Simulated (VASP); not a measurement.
# TiRe (Pm-3m) in VASP: notebook

The runs below take TiRe through single point, with PBEsol.

Program: VASP 6.6.1. These are calculated values, not measurements. Logs are shortened: lines on timing, memory, paths and dates and some standing lists are left out, and cuts for length are marked.

**1. The cell of the first run**

Symmetry: Pm-3m, No. 221, cubic system. The conventional cell has a = 3.118 Å, b = 3.118 Å, c = 3.118 Å, α = 90.00°, β = 90.00°, γ = 90.00°. Ti (site symmetry m-3m) has 8 Re at 2.70 Å and 6 Ti at 3.12 Å within 3.6 Å. Re (site symmetry m-3m) has 8 Ti at 2.70 Å and 6 Re at 3.12 Å within 3.6 Å.

**2. Single point, PBEsol, collinear spin**

The input, INCAR:

```
SYSTEM = TiRe
PREC = Accurate ; ENCUT = 520
EDIFF = 1E-7 ; ISMEAR = -1
SIGMA = 0.1 ; LREAL = .False.
LASPH = .True. ; NELM = 150
ALGO = Normal ; ISIF = 2
LWAVE = .False. ; LCHARG = .False.
ISPIN = 2 ; MAGMOM = 1 1.5
LORBIT = 11 ; LMAXMIX = 4
GGA = PS ; NBANDS = 20
```

The input, KPOINTS:

```
regular mesh
0
Gamma
  11 11 11
  0 0 0
```

The input, POSCAR:

```
TiRe
1.0
    3.1180000000      0.0000000000      0.0000000000
    0.0000000000      3.1180000000      0.0000000000
    0.0000000000      0.0000000000      3.1180000000
Ti Re
1 1
Direct
    0.5000000000      0.5000000000      0.5000000000
    0.0000000000      0.0000000000      0.0000000000
```

Potentials or basis: VASP PAW PBE potentials, release 64 (Ti_sv, Re).

Launch:

```console
cat potpaw_PBE.64/Ti_sv/POTCAR potpaw_PBE.64/Re/POTCAR > POTCAR
mpirun -np 1 vasp_std > vasp.out
```

OUTCAR:

```text
SYSTEM = TiRe
   PREC = Accurate
   ENCUT = 520
   EDIFF = 1E-7
   ISMEAR = -1
   LREAL = .False.
   LASPH = .True.
   NELM = 150
   ISIF = 2
   ISPIN = 2
   LORBIT = 11
   GGA = PS

 ion  position               nearest neighbor table
   1  0.500  0.500  0.500-   2 2.70   2 2.70   2 2.70   2 2.70   2 2.70   2 2.70   2 2.70   2 2.70

   2  0.000  0.000  0.000-   1 2.70   1 2.70   1 2.70   1 2.70   1 2.70   1 2.70   1 2.70   1 2.70

  LATTYP: Found a simple cubic cell.
 ALAT       =     3.1180000000

  Lattice vectors:

 A1 = (   3.1180000000,   0.0000000000,   0.0000000000)
 A2 = (   0.0000000000,   3.1180000000,   0.0000000000)
 A3 = (   0.0000000000,   0.0000000000,   3.1180000000)

Analysis of symmetry for initial positions (statically):
=====================================================================
 Subroutine PRICEL returns:
 Original cell was already a primitive cell.

 Routine SETGRP: Setting up the symmetry group for a
 simple cubic supercell.

 Subroutine GETGRP returns: Found 48 space group operations
 (whereof 48 operations were pure point group operations)
 out of a pool of 48 trial point group operations.

The static configuration has the point symmetry O_h .

Analysis of symmetry for dynamics (positions and initial velocities):
=====================================================================
 Subroutine PRICEL returns:
 Original cell was already a primitive cell.

 Routine SETGRP: Setting up the symmetry group for a
 simple cubic supercell.

 Subroutine GETGRP returns: Found 48 space group operations
 (whereof 48 operations were pure point group operations)
 out of a pool of 48 trial point group operations.

The dynamic configuration has the point symmetry O_h .

Analysis of structural, dynamic, and magnetic symmetry:
=====================================================================
 Subroutine PRICEL returns:
 Original cell was already a primitive cell.

 Routine SETGRP: Setting up the symmetry group for a
 simple cubic supercell.

 Subroutine GETGRP returns: Found 48 space group operations
 (whereof 48 operations were pure point group operations)
 out of a pool of 48 trial point group operations.

The overall configuration has the point symmetry O_h .

 Subroutine INISYM returns: Found 48 space group operations
 (whereof 48 operations are pure point group operations),
 and found     1 'primitive' translations

----------------------------------------------------------------------------------------
[... 116 lines left out ...]
  Thomas-Fermi vector in A             =   2.523939
   LORBIT       =     11    0 simple, 1 ext, 2 COOP (PROOUT), +10 PAW based schemes
   GGA     = PS    functional components
   LHFCALC =     F    Hartree Fock is set to
   AEXX    =    0.0000 exact exchange contribution
   IVDW    =     0    specifies the selected vdW correction
   LEPSILON=     F    determine dielectric tensor
   LRPA    =     F    only Hartree local field effects (RPA)
 spin polarized calculation
  energy-cutoff  :      520.00
  volume of cell :       30.31
 maximum number of plane-waves:       837
 NGX is ok and might be reduce to    24
   NGX = 11   NGY = 11   NGZ = 11

 number of electron      18.9999997 magnetization      -0.0008025

 number of electron      18.9999997 magnetization       0.0001593

 Free energy of the ion-electron system (eV)
  ---------------------------------------------------
  ext. energy  EPLUGINS =         0.00000000
  ---------------------------------------------------
  free energy    TOTEN  =       -22.51831599 eV

  energy without entropy =      -22.45974563  energy(sigma->0) =      -22.48903081

 E-fermi :   7.9859     XC(G=0): -13.0052

 val. band max:        7.9838107891   @ k =   0.2727   0.1818   0.0909
 cond. band min:       8.0120246005   @ k =   0.3636   0.1818   0.0000
 fundamental gap:      0.0282138114
 Fermi energy:         7.9858949480

 spin component 1

 k-point     1 :       0.0000    0.0000    0.0000
  band No.  band energies     occupation
      1     -47.8697      1.00000
      2     -24.1389      1.00000
      3     -24.1389      1.00000
      4     -24.1389      1.00000
      5       0.3469      1.00000
      6       3.8433      1.00000
[... 541 lines left out ...]
     19      24.6893      0.00000
     20      25.9927      0.00000

 [... further k-points ...]

 spin component 2

 k-point     1 :       0.0000    0.0000    0.0000
  band No.  band energies     occupation
      1     -47.8697      1.00000
      2     -24.1388      1.00000
      3     -24.1388      1.00000
      4     -24.1388      1.00000
      5       0.3469      1.00000
      6       3.8433      1.00000
[... 541 lines left out ...]
     19      24.6893      0.00000
     20      25.9927      0.00000

 [... further k-points ...]

------------------------ aborting loop because EDIFF is reached ----------------------------------------

  FORCE on cell =-STRESS in cart. coord.  units (eV):
  Direction    XX          YY          ZZ          XY          YZ          ZX
  --------------------------------------------------------------------------------------
  -------------------------------------------------------------------------------------
  Total       -1.4188388     -1.4188388     -1.4188388     -0.0000000      0.0000000     -0.0000000
  in kB      -74.9920617    -74.9920617    -74.9920617     -0.0000000      0.0000000     -0.0000000
  external PRESSURE =     -74.9920617 kB  Pullay stress =       0.0000000 kB

 VOLUME and BASIS-vectors are now :
 -----------------------------------------------------------------------------
  energy-cutoff  :      520.00
  volume of cell :       30.31
      direct lattice vectors                 reciprocal lattice vectors
     3.118000000  0.000000000  0.000000000     0.320718409  0.000000000  0.000000000
     0.000000000  3.118000000  0.000000000     0.000000000  0.320718409  0.000000000
     0.000000000  0.000000000  3.118000000     0.000000000  0.000000000  0.320718409

 POSITION                                       TOTAL-FORCE (eV/Angst)
 -----------------------------------------------------------------------------------
      1.55900      1.55900      1.55900         0.000000      0.000000      0.000000
      0.00000      0.00000      0.00000         0.000000      0.000000      0.000000
 -----------------------------------------------------------------------------------
    total drift:                                0.000000      0.000000     -0.000000

  FREE ENERGIE OF THE ION-ELECTRON SYSTEM (eV)
  ---------------------------------------------------
  free  energy   TOTEN  =       -22.5183159904 eV

  energy  without entropy=      -22.4597456313  energy(sigma->0) =      -22.48903081

 total charge

# of ion       s       p       d       tot
------------------------------------------
    1        2.248   6.202   1.961  10.412
    2        0.624   0.500   4.874   5.997
--------------------------------------------------
tot          2.872   6.702   6.835  16.409

 magnetization (x)

# of ion       s       p       d       tot
------------------------------------------
    1       -0.000   0.000   0.000   0.000
    2        0.000   0.000   0.000   0.000
--------------------------------------------------
tot         -0.000   0.000   0.000   0.000
```

OSZICAR:

```text
N       E                     dE             d eps       ncg     rms          rms(c)
DAV:   1     0.139842253873E+03    0.13984E+03   -0.93299E+03  7184   0.118E+03
DAV:   2    -0.133877482178E+02   -0.15323E+03   -0.14605E+03  7072   0.454E+02
DAV:   3    -0.233095675966E+02   -0.99218E+01   -0.97231E+01  7712   0.854E+01
DAV:   4    -0.240634350962E+02   -0.75387E+00   -0.74921E+00  6492   0.139E+01
DAV:   5    -0.240989860399E+02   -0.35551E-01   -0.35491E-01  6764   0.308E+00    0.281E+01
DAV:   6    -0.231405765660E+02    0.95841E+00   -0.65361E+00  6712   0.254E+01    0.148E+01
DAV:   7    -0.228965173318E+02    0.24406E+00   -0.52392E+00  8280   0.287E+01    0.488E+00
DAV:   8    -0.225168823945E+02    0.37963E+00   -0.12255E+00  7228   0.108E+01    0.190E+00
DAV:   9    -0.225171277205E+02   -0.24533E-03   -0.46385E-02  6912   0.211E+00    0.109E+00
DAV:  10    -0.225172883516E+02   -0.16063E-03   -0.83846E-03  6520   0.959E-01    0.462E-01
DAV:  11    -0.225182909035E+02   -0.10026E-02   -0.26430E-03  6412   0.498E-01    0.110E-01
DAV:  12    -0.225183003776E+02   -0.94740E-05   -0.20178E-04  7196   0.139E-01    0.756E-02
DAV:  13    -0.225183163709E+02   -0.15993E-04   -0.21622E-05  5860   0.466E-02    0.362E-02
DAV:  14    -0.225183165019E+02   -0.13097E-06   -0.23251E-05  5872   0.594E-02    0.118E-02
DAV:  15    -0.225183159816E+02    0.52024E-06   -0.13756E-06  6056   0.938E-03    0.421E-03
DAV:  16    -0.225183159904E+02   -0.87930E-08   -0.11966E-07  4256   0.384E-03
   1 F= -.22518316E+02 E0= -.22489031E+02  d E =-.585704E-01  mag=     0.0000
```

Wall time 45 s (1 thread of Intel Xeon Platinum 8488C (Sapphire Rapids), shared host); peak memory 0.19 GiB.

Results:

```yaml
Free_energy: -22.5183 eV
Pressure: -7.5 GPa
Net_moment: 0.00 μB per cell
Valence_electrons_inside_the_program's_atomic_spheres: Ti 10.41; Re 6.00
```

Levels at points of the mesh, in eV from the Fermi level:
Spin up:
```
           k point  band 7  band 8  band 9  band 10  band 11  band 12  band 13  band 14
(0.00, 0.00, 0.00)   -4.14   -0.01   -0.01    -0.01     2.91     2.91     4.77     4.77
```
Spin down:
| k point | band 7 | band 8 | band 9 | band 10 | band 11 | band 12 | band 13 | band 14 |
| --- | --- | --- | --- | --- | --- | --- | --- | --- |
| (0.00, 0.00, 0.00) | -4.14 | -0.01 | -0.01 | -0.01 | 2.91 | 2.91 | 4.77 | 4.77 |

Caveat: the cell stands under tension; the PAW data sets were made with another functional, which shifts forces and pressure a little; spin-orbit coupling is left out, which moves the levels of the heavy elements.

**3. Single point, PBEsol, collinear spin**

The input, INCAR:

```
SYSTEM = TiRe
PREC = Accurate
ENCUT = 520
EDIFF = 1E-6
ISMEAR = -1
SIGMA = 0.1
LREAL = .False.
LASPH = .True.
NELM = 150
ALGO = Normal
ISIF = 2
LWAVE = .False.
LCHARG = .False.
ISPIN = 2
MAGMOM = 0.1 0.1
LORBIT = 11
NUPDOWN = 0.2
LMAXMIX = 4
GGA = PS
NBANDS = 20
```

KPOINTS is that of step 2.

POSCAR is that of step 2.

Potentials or basis: VASP PAW PBE potentials, release 64 (Ti_sv, Re).

Launch:

```console
cat potpaw_PBE.64/Ti_sv/POTCAR potpaw_PBE.64/Re/POTCAR > POTCAR
mpirun -np 1 vasp_std > vasp.out
```

OUTCAR:

```text
SYSTEM = TiRe
   PREC = Accurate
   ENCUT = 520
   EDIFF = 1E-6
   ISMEAR = -1
   LREAL = .False.
   LASPH = .True.
   NELM = 150
   ISIF = 2
   ISPIN = 2
   LORBIT = 11
   NUPDOWN = 0.2
   GGA = PS

 ion  position               nearest neighbor table
   1  0.500  0.500  0.500-   2 2.70   2 2.70   2 2.70   2 2.70   2 2.70   2 2.70   2 2.70   2 2.70

   2  0.000  0.000  0.000-   1 2.70   1 2.70   1 2.70   1 2.70   1 2.70   1 2.70   1 2.70   1 2.70

  LATTYP: Found a simple cubic cell.
 ALAT       =     3.1180000000

  Lattice vectors:

 A1 = (   3.1180000000,   0.0000000000,   0.0000000000)
 A2 = (   0.0000000000,   3.1180000000,   0.0000000000)
 A3 = (   0.0000000000,   0.0000000000,   3.1180000000)

Analysis of symmetry for initial positions (statically):
=====================================================================
 Subroutine PRICEL returns:
 Original cell was already a primitive cell.

 Routine SETGRP: Setting up the symmetry group for a
 simple cubic supercell.

 Subroutine GETGRP returns: Found 48 space group operations
 (whereof 48 operations were pure point group operations)
[... 1293 lines left out ...]
     20      26.0274      0.00000

 [... further k-points ...]

------------------------ aborting loop because EDIFF is reached ----------------------------------------

  FORCE on cell =-STRESS in cart. coord.  units (eV):
  Direction    XX          YY          ZZ          XY          YZ          ZX
  --------------------------------------------------------------------------------------
  -------------------------------------------------------------------------------------
  Total       -1.4152307     -1.4152307     -1.4152307      0.0000000      0.0000000     -0.0000000
  in kB      -74.8013584    -74.8013584    -74.8013584      0.0000000      0.0000000     -0.0000000
  external PRESSURE =     -74.8013584 kB  Pullay stress =       0.0000000 kB

 VOLUME and BASIS-vectors are now :
 -----------------------------------------------------------------------------
  energy-cutoff  :      520.00
  volume of cell :       30.31
      direct lattice vectors                 reciprocal lattice vectors
     3.118000000  0.000000000  0.000000000     0.320718409  0.000000000  0.000000000
     0.000000000  3.118000000  0.000000000     0.000000000  0.320718409  0.000000000
     0.000000000  0.000000000  3.118000000     0.000000000  0.000000000  0.320718409

 POSITION                                       TOTAL-FORCE (eV/Angst)
 -----------------------------------------------------------------------------------
      1.55900      1.55900      1.55900         0.000000      0.000000      0.000000
      0.00000      0.00000      0.00000         0.000000      0.000000      0.000000
 -----------------------------------------------------------------------------------
    total drift:                                0.000000      0.000000     -0.000000

  FREE ENERGIE OF THE ION-ELECTRON SYSTEM (eV)
  ---------------------------------------------------
  free  energy   TOTEN  =       -22.5100653789 eV

  energy  without entropy=      -22.4535150694  energy(sigma->0) =      -22.48179022

 total charge

# of ion       s       p       d       tot
------------------------------------------
    1        2.248   6.202   1.961  10.412
    2        0.624   0.500   4.874   5.997
--------------------------------------------------
tot          2.872   6.702   6.835  16.409

 magnetization (x)

# of ion       s       p       d       tot
------------------------------------------
    1        0.002   0.009   0.045   0.056
    2        0.002   0.021   0.079   0.103
--------------------------------------------------
tot          0.004   0.030   0.124   0.159
```

It took 39 s on 1 thread of Intel Xeon Platinum 8488C (Sapphire Rapids), shared host; peak memory 0.18 GiB.

What came out:

```
Free energy                                           : -22.5101 eV
Pressure                                              : -7.5 GPa
Net moment                                            : 0.20 μB per cell
Site moments                                          : Ti +0.06; Re +0.10 μB
Valence electrons inside the program's atomic spheres : Ti 10.41; Re 6.00
```

Caveat: the cell stands under tension; the PAW data sets were made with another functional, which shifts forces and pressure a little; spin-orbit coupling is left out, which moves the levels of the heavy elements; the total moment is fixed, so each spin has its own Fermi level and the state may be an excited one.

**4. Single point, PBEsol, collinear spin**

The input, INCAR:

```
ALGO     = Normal         # electronic algorithm
EDIFF    = 1E-6           # SCF threshold, eV
ENCUT    = 520            # plane-wave cutoff, eV
GGA      = PS             # functional
ISIF     = 2              # what is computed and relaxed
ISMEAR   = -1             # smearing method
ISPIN    = 2              # spin polarisation
LASPH    = True           # aspherical terms in the spheres
LCHARG   = False          # write CHGCAR
LMAXMIX  = 4              # l up to which the mixer works
LORBIT   = 11             # projections on sites
LREAL    = False          # projectors in reciprocal space
LWAVE    = False          # write WAVECAR
MAGMOM   = 0.2 0.2        # initial moments
NBANDS   = 20             # bands
NELM     = 150            # most SCF steps
NUPDOWN  = 0.4            # fixed moment
PREC     = Accurate       # precision mode
SIGMA    = 0.1            # smearing width, eV
```

The input, KPOINTS:

```
k-points
0
Gamma
  11 11 11
```

POSCAR is that of step 3.

Launch:

```console
cat potpaw_PBE.64/Ti_sv/POTCAR potpaw_PBE.64/Re/POTCAR > POTCAR
mpirun -np 1 vasp_std > vasp.out
```

Run time: 39 s. Hardware: 1 thread of Intel Xeon Platinum 8488C (Sapphire Rapids), shared host; peak memory 0.19 GiB.

Results (log left out):

```
Free energy                                           : -22.4818 eV
Pressure                                              : -7.2 GPa
Net moment                                            : 0.40 μB per cell
Site moments                                          : Ti +0.11; Re +0.21 μB
Valence electrons inside the program's atomic spheres : Ti 10.41; Re 6.00
```

Caveat: the cell stands under tension; the PAW data sets were made with another functional, which shifts forces and pressure a little; spin-orbit coupling is left out, which moves the levels of the heavy elements; the total moment is fixed, so each spin has its own Fermi level and the state may be an excited one.

**5. Single point, PBEsol, collinear spin**

The input, INCAR:

```
PREC = Accurate ; ENCUT = 520
EDIFF = 1E-7 ; ISMEAR = -1
SIGMA = 0.1 ; LREAL = False
LASPH = True ; NELM = 150
ALGO = Normal ; ISIF = 2
LWAVE = False ; LCHARG = False
ISPIN = 2 ; MAGMOM = 0.35 0.35
LORBIT = 11 ; NUPDOWN = 0.7
LMAXMIX = 4 ; GGA = PS
NBANDS = 20
```

The input, KPOINTS:

```
Automatic mesh
0
Gamma
  11 11 11
```

POSCAR is that of step 4.

Launch:

```console
cat potpaw_PBE.64/Ti_sv/POTCAR potpaw_PBE.64/Re/POTCAR > POTCAR
mpirun -np 1 vasp_std > vasp.out
```

Run time: 42 s. Hardware: 1 thread of Intel Xeon Platinum 8488C (Sapphire Rapids), shared host; peak memory 0.19 GiB.

Results (log left out):

```yaml
Free_energy: -22.4003 eV
Pressure: -6.4 GPa
Net_moment: 0.70 μB per cell
Site_moments: Ti +0.18; Re +0.39 μB
Valence_electrons_inside_the_program's_atomic_spheres: Ti 10.41; Re 6.00
```

Caveat: the cell stands under tension; the PAW data sets were made with another functional, which shifts forces and pressure a little; spin-orbit coupling is left out, which moves the levels of the heavy elements; the total moment is fixed, so each spin has its own Fermi level and the state may be an excited one.

**6. Single point, PBEsol, collinear spin**

The input, INCAR:

```
SYSTEM = TiRe
  PREC = Accurate
  ENCUT = 520
  EDIFF = 1E-7
  ISMEAR = -1
  SIGMA = 0.1
  LREAL = .False.
  LASPH = .True.
  NELM = 150
  ALGO = Normal
  ISIF = 2
  LWAVE = .False.
  LCHARG = .True.
  ISPIN = 2
  MAGMOM = 0.35 0.35
  LORBIT = 11
  NUPDOWN = 0.7
  LMAXMIX = 4
  GGA = PS
  LELF = .True.
  LVHAR = .True.
  NBANDS = 20
```

The input, KPOINTS:

```
regular mesh
0
Gamma
  11 11 11
  0 0 0
```

POSCAR is that of step 5.

Potentials or basis: VASP PAW PBE potentials, release 64 (Ti_sv, Re).

Launch:

```console
cat potpaw_PBE.64/Ti_sv/POTCAR potpaw_PBE.64/Re/POTCAR > POTCAR
mpirun -np 1 vasp_std > vasp.out
```

Wall time 41 s (1 thread of Intel Xeon Platinum 8488C (Sapphire Rapids), shared host); peak memory 0.18 GiB.

The run converged. Its results:

| Property | Result |
| --- | --- |
| Free energy | -22.4003 eV |
| Pressure | -6.4 GPa |
| Net moment | 0.70 μB per cell |
| Site moments | Ti +0.18; Re +0.39 μB |
| Valence electrons inside the program's atomic spheres | Ti 10.41; Re 6.00 |

Caveat: the cell stands under tension; the PAW data sets were made with another functional, which shifts forces and pressure a little; spin-orbit coupling is left out, which moves the levels of the heavy elements; the total moment is fixed, so each spin has its own Fermi level and the state may be an excited one.

**7. The runs side by side**

```tsv
fixed moment (μB)	pressure (GPa)	moment (μB)
-	-7.5	0.00
0.2	-7.5	0.20
0.4	-7.2	0.40
0.7	-6.4	0.70
```

Alike in all rows: task single point; level PBEsol; potentials or basis VASP PAW PBE potentials, release 64 (Ti_sv, Re); spin collinear; cell as given; k mesh 11 × 11 × 11; cutoff (eV) 520; smearing fermi-dirac 0.1 eV.

Caveats: the cell stands under tension; the PAW data sets were made with another functional, which shifts forces and pressure a little; spin-orbit coupling is left out, which moves the levels of the heavy elements; the total moment is fixed, so each spin has its own Fermi level and the state may be an excited one (at least some runs).

Absolute energies hang on the potentials; compare differences alone.
